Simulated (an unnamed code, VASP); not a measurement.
**HfO2: VASP beside the unnamed code**

One calculation is typed for both programs; each brings its own data sets. How far apart do they land? The cell is taken from a series of runs on this material, whose earlier steps may have relaxed, scaled, displaced or heated it; both programs get it as it stands.

Main program and level: unnamed code; plane waves, with VASP 6.6.1 beside it; PBEsol.

### 1. Starting point

It takes space group Immm (No. 71, orthorhombic). Conventional cell: a = 3.501 Å, b = 3.674 Å, c = 5.036 Å, α = 90.00°, β = 90.00°, γ = 90.00°. Nearest to O lie 4 Hf at 2.17 to 2.22 Å. Nearest to Hf lie 8 O at 2.17 to 2.22 Å. Farther neighbours and most contacts between anions are not listed.

### 2. The unnamed code: zone-centre phonons, PBEsol, pair 1

The unnamed code runs on its PAW soft_1 files.

Second derivatives magnify differences that forces hide, and they need a tight electronic threshold.

The input, input.yaml:

```yaml
crystal:
  lattice:
    - [0.061146715, 2.536775371, 2.5181360097]
    - [2.536775371, 0.061146715, 2.5181360097]
    - [2.597922086, 2.597922086, -1.0e-10]
  atoms:
    - { symbol: O, position: [0.24642203, 0.24642203, 0.25357797] }
    - { symbol: O, position: [0.75357797, 0.75357797, 0.74642203] }
    - { symbol: Hf, position: [0.0, 0.0, 0.0] }
kpoints:
  mp_grid: { grid: [8, 8, 8] }
hamiltonian:
  xc: pbesol
  pseudopotentials: { kind: paw, paw: { folder: soft_1 }, xc_functional: pbe }
scf:
  occupations: { method: fixed }
output:
  eigenvalues: true
phonons:
  method: dfpt
```

Command:

```bash
$ dft run input.yaml --threads 4 --pin off --max-ram 10240MiB --backend cpu --events-out ev --progress --plain --runs-dir out
```

Numbers of over 12 decimals in the logs are rounded to 6 here.

Output:

```text
zone centre: on kpoints.mp_grid the ground state, and the responses unless they are solved on pairs of k-points, stand on 150 of the mesh's 512 k-points, reduced under 2 symmetry operations, with k and −k counted as one. Each operation leaves every solved displacement unchanged or reverses it
Engine: dft, aarch64-unknown-linux-gnu
Pseudopotentials: kind: paw
Pseudopotential: O, paw, valence charge 6, recommended cutoff 420 eV (normal), soft_1/O.paw
Pseudopotential: Hf, paw, valence charge 26, recommended cutoff 420 eV (normal), soft_1/Hf.paw
Functional definition: PBEsol
  exchange = pbesol_x
  correlation = pbesol_c
Crystal: 3 atoms, lattice volume = 32.391 Å³
Basis set: ecut = 420 eV, 627 PW (Γ), exchange–correlation on 60×60×60 points (8 copies of the dense FFT grid, shifted against one another)
Bands: 23, of which v1, the nominal top of the filled ones, is band 19 counted from 1 (18 counted from 0)
Symmetry: 8 space group operations
k-points: 150 of 512 (irreducible under 2 space group operations, time reversal used)
Non-local potential: O, projectors of the file, l = 0: 2, l = 1: 2, l = 2: 1
Non-local potential: Hf, projectors of the file, l = 0: 3, l = 1: 2, l = 2: 2, l = 3: 3
PAW form: soft (Blöchl's): semilocal exchange-correlation on the pseudo side does not see the compensation charge
PAW frozen core: O, regenerated for the run's functional, and the local potential with it (the file was generated under x = pbe(κ = 0.804, μ = 0.219515), c = pbe(β = 0.066725))
PAW frozen core: Hf, regenerated for the run's functional, and the local potential with it (the file was generated under x = pbe(κ = 0.804, μ = 0.219515), c = pbe(β = 0.066725))
PAW one-centre angular grid: O, 110 points (default); XC on 64 Gauss nodes
PAW one-centre angular grid: Hf, 590 points (default); XC on 64 Gauss nodes
Initial density: superposition of atomic densities (chi_scale 0.1, normalization cell, long waves kept (reshape's long-wave potential 0.00 eV rms))
Initial wavefunctions: pseudopotential atomic-orbital guess
Functional: x = pbesol(κ = 0.804, μ = 0.123457), c = pbesol(β = 0.046)
SCF iter   1: F=—  HF=-16726.418256 eV  |F-HF|=—  |Δ(HF+E_count)|=         —  Δρ=9.06e-2  dr2=1.95e0  ethr=3.10e-3  ⟨swp⟩=4.0  Hψ=11363  notcnv=0  defer=287
preconditioner: auto → none  [insulator: Δε(μ)=2.926 eV  Ē_g=19.217 eV  n_scr=14 (ndim 8)  ℏωp=39.1 eV  f_vac=0.001  ε∞_Penn≈5.1]
SCF iter   2: F=—  HF=-16725.929250 eV  |F-HF|=—  |Δ(HF+E_count)|=   4.89e-1  Δρ=3.88e-2  dr2=4.33e-1  ethr=3.10e-3  ⟨swp⟩=2.2  Hψ=8118  notcnv=0  defer=256
SCF iter   3: F=—  HF=-16725.841459 eV  |F-HF|=—  |Δ(HF+E_count)|=   8.78e-2  Δρ=2.62e-2  dr2=1.15e-1  ethr=1.14e-3  ⟨swp⟩=2.0  Hψ=5996  notcnv=0  defer=300
SCF iter   4: F=—  HF=-16725.827779 eV  |F-HF|=—  |Δ(HF+E_count)|=   1.37e-2  Δρ=7.86e-3  dr2=8.37e-3  ethr=3.02e-4  ⟨swp⟩=2.3  Hψ=5106  notcnv=0  defer=300
SCF iter   5: F=—  HF=-16725.830586 eV  |F-HF|=—  |Δ(HF+E_count)|=   2.81e-3  Δρ=3.08e-3  dr2=1.15e-3  ethr=2.20e-5  ⟨swp⟩=2.0  Hψ=6785  notcnv=0  defer=300
SCF iter   6: F=—  HF=-16725.830670 eV  |F-HF|=—  |Δ(HF+E_count)|=   8.39e-5  Δρ=4.06e-4  dr2=1.95e-5  ethr=3.02e-6  ⟨swp⟩=2.0  Hψ=5700  notcnv=0  defer=298
SCF iter   7: F=—  HF=-16725.830675 eV  |F-HF|=—  |Δ(HF+E_count)|=   5.05e-6  Δρ=3.30e-5  dr2=3.14e-7  ethr=5.14e-8  ⟨swp⟩=2.2  Hψ=5414  notcnv=0  defer=3
SCF iter   8: F=—  HF=-16725.830675 eV  |F-HF|=—  |Δ(HF+E_count)|=   7.94e-7  Δρ=6.89e-6  dr2=1.10e-8  ethr=8.26e-10  ⟨swp⟩=2.2  Hψ=6332  notcnv=0
SCF iter   9: F=—  HF=-16725.830675 eV  |F-HF|=—  |Δ(HF+E_count)|=  9.02e-10  Δρ=1.14e-6  dr2=2.19e-10  ethr=2.89e-11  ⟨swp⟩=2.1  Hψ=6144  notcnv=0
SCF iter  10: F=-16725.830675 eV  HF=-16725.830675 eV  |F-HF|=7.28e-12  |Δ(HF+E_count)|=  2.26e-10  Δρ=1.05e-7  dr2=2.36e-12  ethr=1.00e-12  ⟨swp⟩=8.3  Hψ=23109  notcnv=0
SCF 1 converged in 10 iterations: F = -16725.830675 eV  dr2 = 2.36e-12
  greatest PAW one-centre occupation: 0.999 electrons in one spin orbital (limit 2), on the Hf atom at site 2 (counted from 0), in its partial waves of l = 3
DFPT response loops at Γ: preconditioner auto → none (the input reference at scf.mixing.eps_inf says where Resta's filter doesn't serve); β = 0.50; Broyden in place of MSR1
SCF converged after 10 iterations
Free energy (F): -16725.830675 eV
Harris-Foulkes:  -16725.830675 eV  (|F-HF|=7.28e-12)
Internal energy: -16725.830675 eV  (E = F + TS)
E sigma→0 (E₀):  -16725.830675 eV
Fermi energy:    14.839578 eV
--- Per-component energies (eV) ---
  E_band       = 6.225108
  E_kinetic    = 741.789769
  E_local      = -6964.329424  (includes V_loc(G=0)·N_el)
  E_nonlocal   = 176.258567
  E_hartree    = 3320.025349
  E_xc         = -405.798243
  E_vxc        = -435.967177  (∫ρ·V_xc dr)
  E_paw        = -7892.456791  (= ΣΔE_a)
  E_vpaw       = -151.578918  (= ΣTr[D̂ρ^β])
  E_aug_tail   = 0.001713  (compensation charges beyond the density's cutoff)
  E_ewald      = -5702.643246
  E_core_change = 1.321632  (= ΣΔE_core)
  E_smearing   = -0.000000  (= −TS)
  E_closure    = -0.000000  (closes the sum)
  Σ components = -16725.830675   (vs F -16725.830675, Δ=0.00e0)
--- Band table (eV; the first three rows and the last of 150) ---
  k-point 0: bands = [... 15 lower, 9.3945, 14.0753, 14.1704, 14.2250, 18.5537, 18.6033, 20.4221, 25.0949]
  k-point 1: bands = [... 15 lower, 9.6727, 13.7250, 13.8152, 13.9109, 18.8555, 18.8615, 21.0339, 24.3437]
  k-point 2: bands = [... 15 lower, 10.6711, 12.7998, 13.3477, 13.3503, 19.2172, 19.3375, 21.7156, 23.6871]
  k-point 149: bands = [... 15 lower, 11.4275, 12.9183, 13.3918, 14.8396, 18.4535, 20.2507, 21.4806, 22.6519]
--- Phonons (Γ-DFPT): 4 representative perturbations + reference, on 150 of 512 k-points (Σ response iterations 16) ---
  k mesh reduced under 2 symmetry operations, with k and −k counted as one. Each operation leaves every solved displacement unchanged or reverses it
  ASR residual: 2.228e-5 → 0.000e0 eV/Å²; symmetrization residual: 2.592e-7 eV/Å²
  ASR residual per site (eV/Å²): 6.34e-6 6.34e-6 2.23e-5
  Γ frequencies (cm⁻¹): 0.00 0.00 0.00 193.80 231.21 253.06 560.71 573.49 583.00
  non-analytic LO–TO correction: not included (Born effective charges unavailable; polar crystals: no LO–TO splitting at Γ)
```

Wall time 12 s (4 threads of Arm Neoverse V2, shared host); peak memory 0.66 GiB.

In the SCF lines HF is the Harris–Foulkes energy and dr2 the Hartree energy of the density residual, in eV; the loop may stop once dr2 is under the threshold and the program's other checks hold. Hψ counts applications of the Hamiltonian.

(Part 1 of 3 ends here.)

[Lines on the potential files, build, host, timing and source positions are cut from VASP's logs without a mark.]

[Logs are printed without paths, hosts, clocks, repeated set-up lines and the standing remarks that a program may print on its own settings, such as how far it seeks lower states.]

[Hosts, paths, dates, database ids (printed as entryN), source tags and the programs' standing remarks are cut or masked in the printed files.]

[VASP runs that did not converge can be left out without a line of their own.]
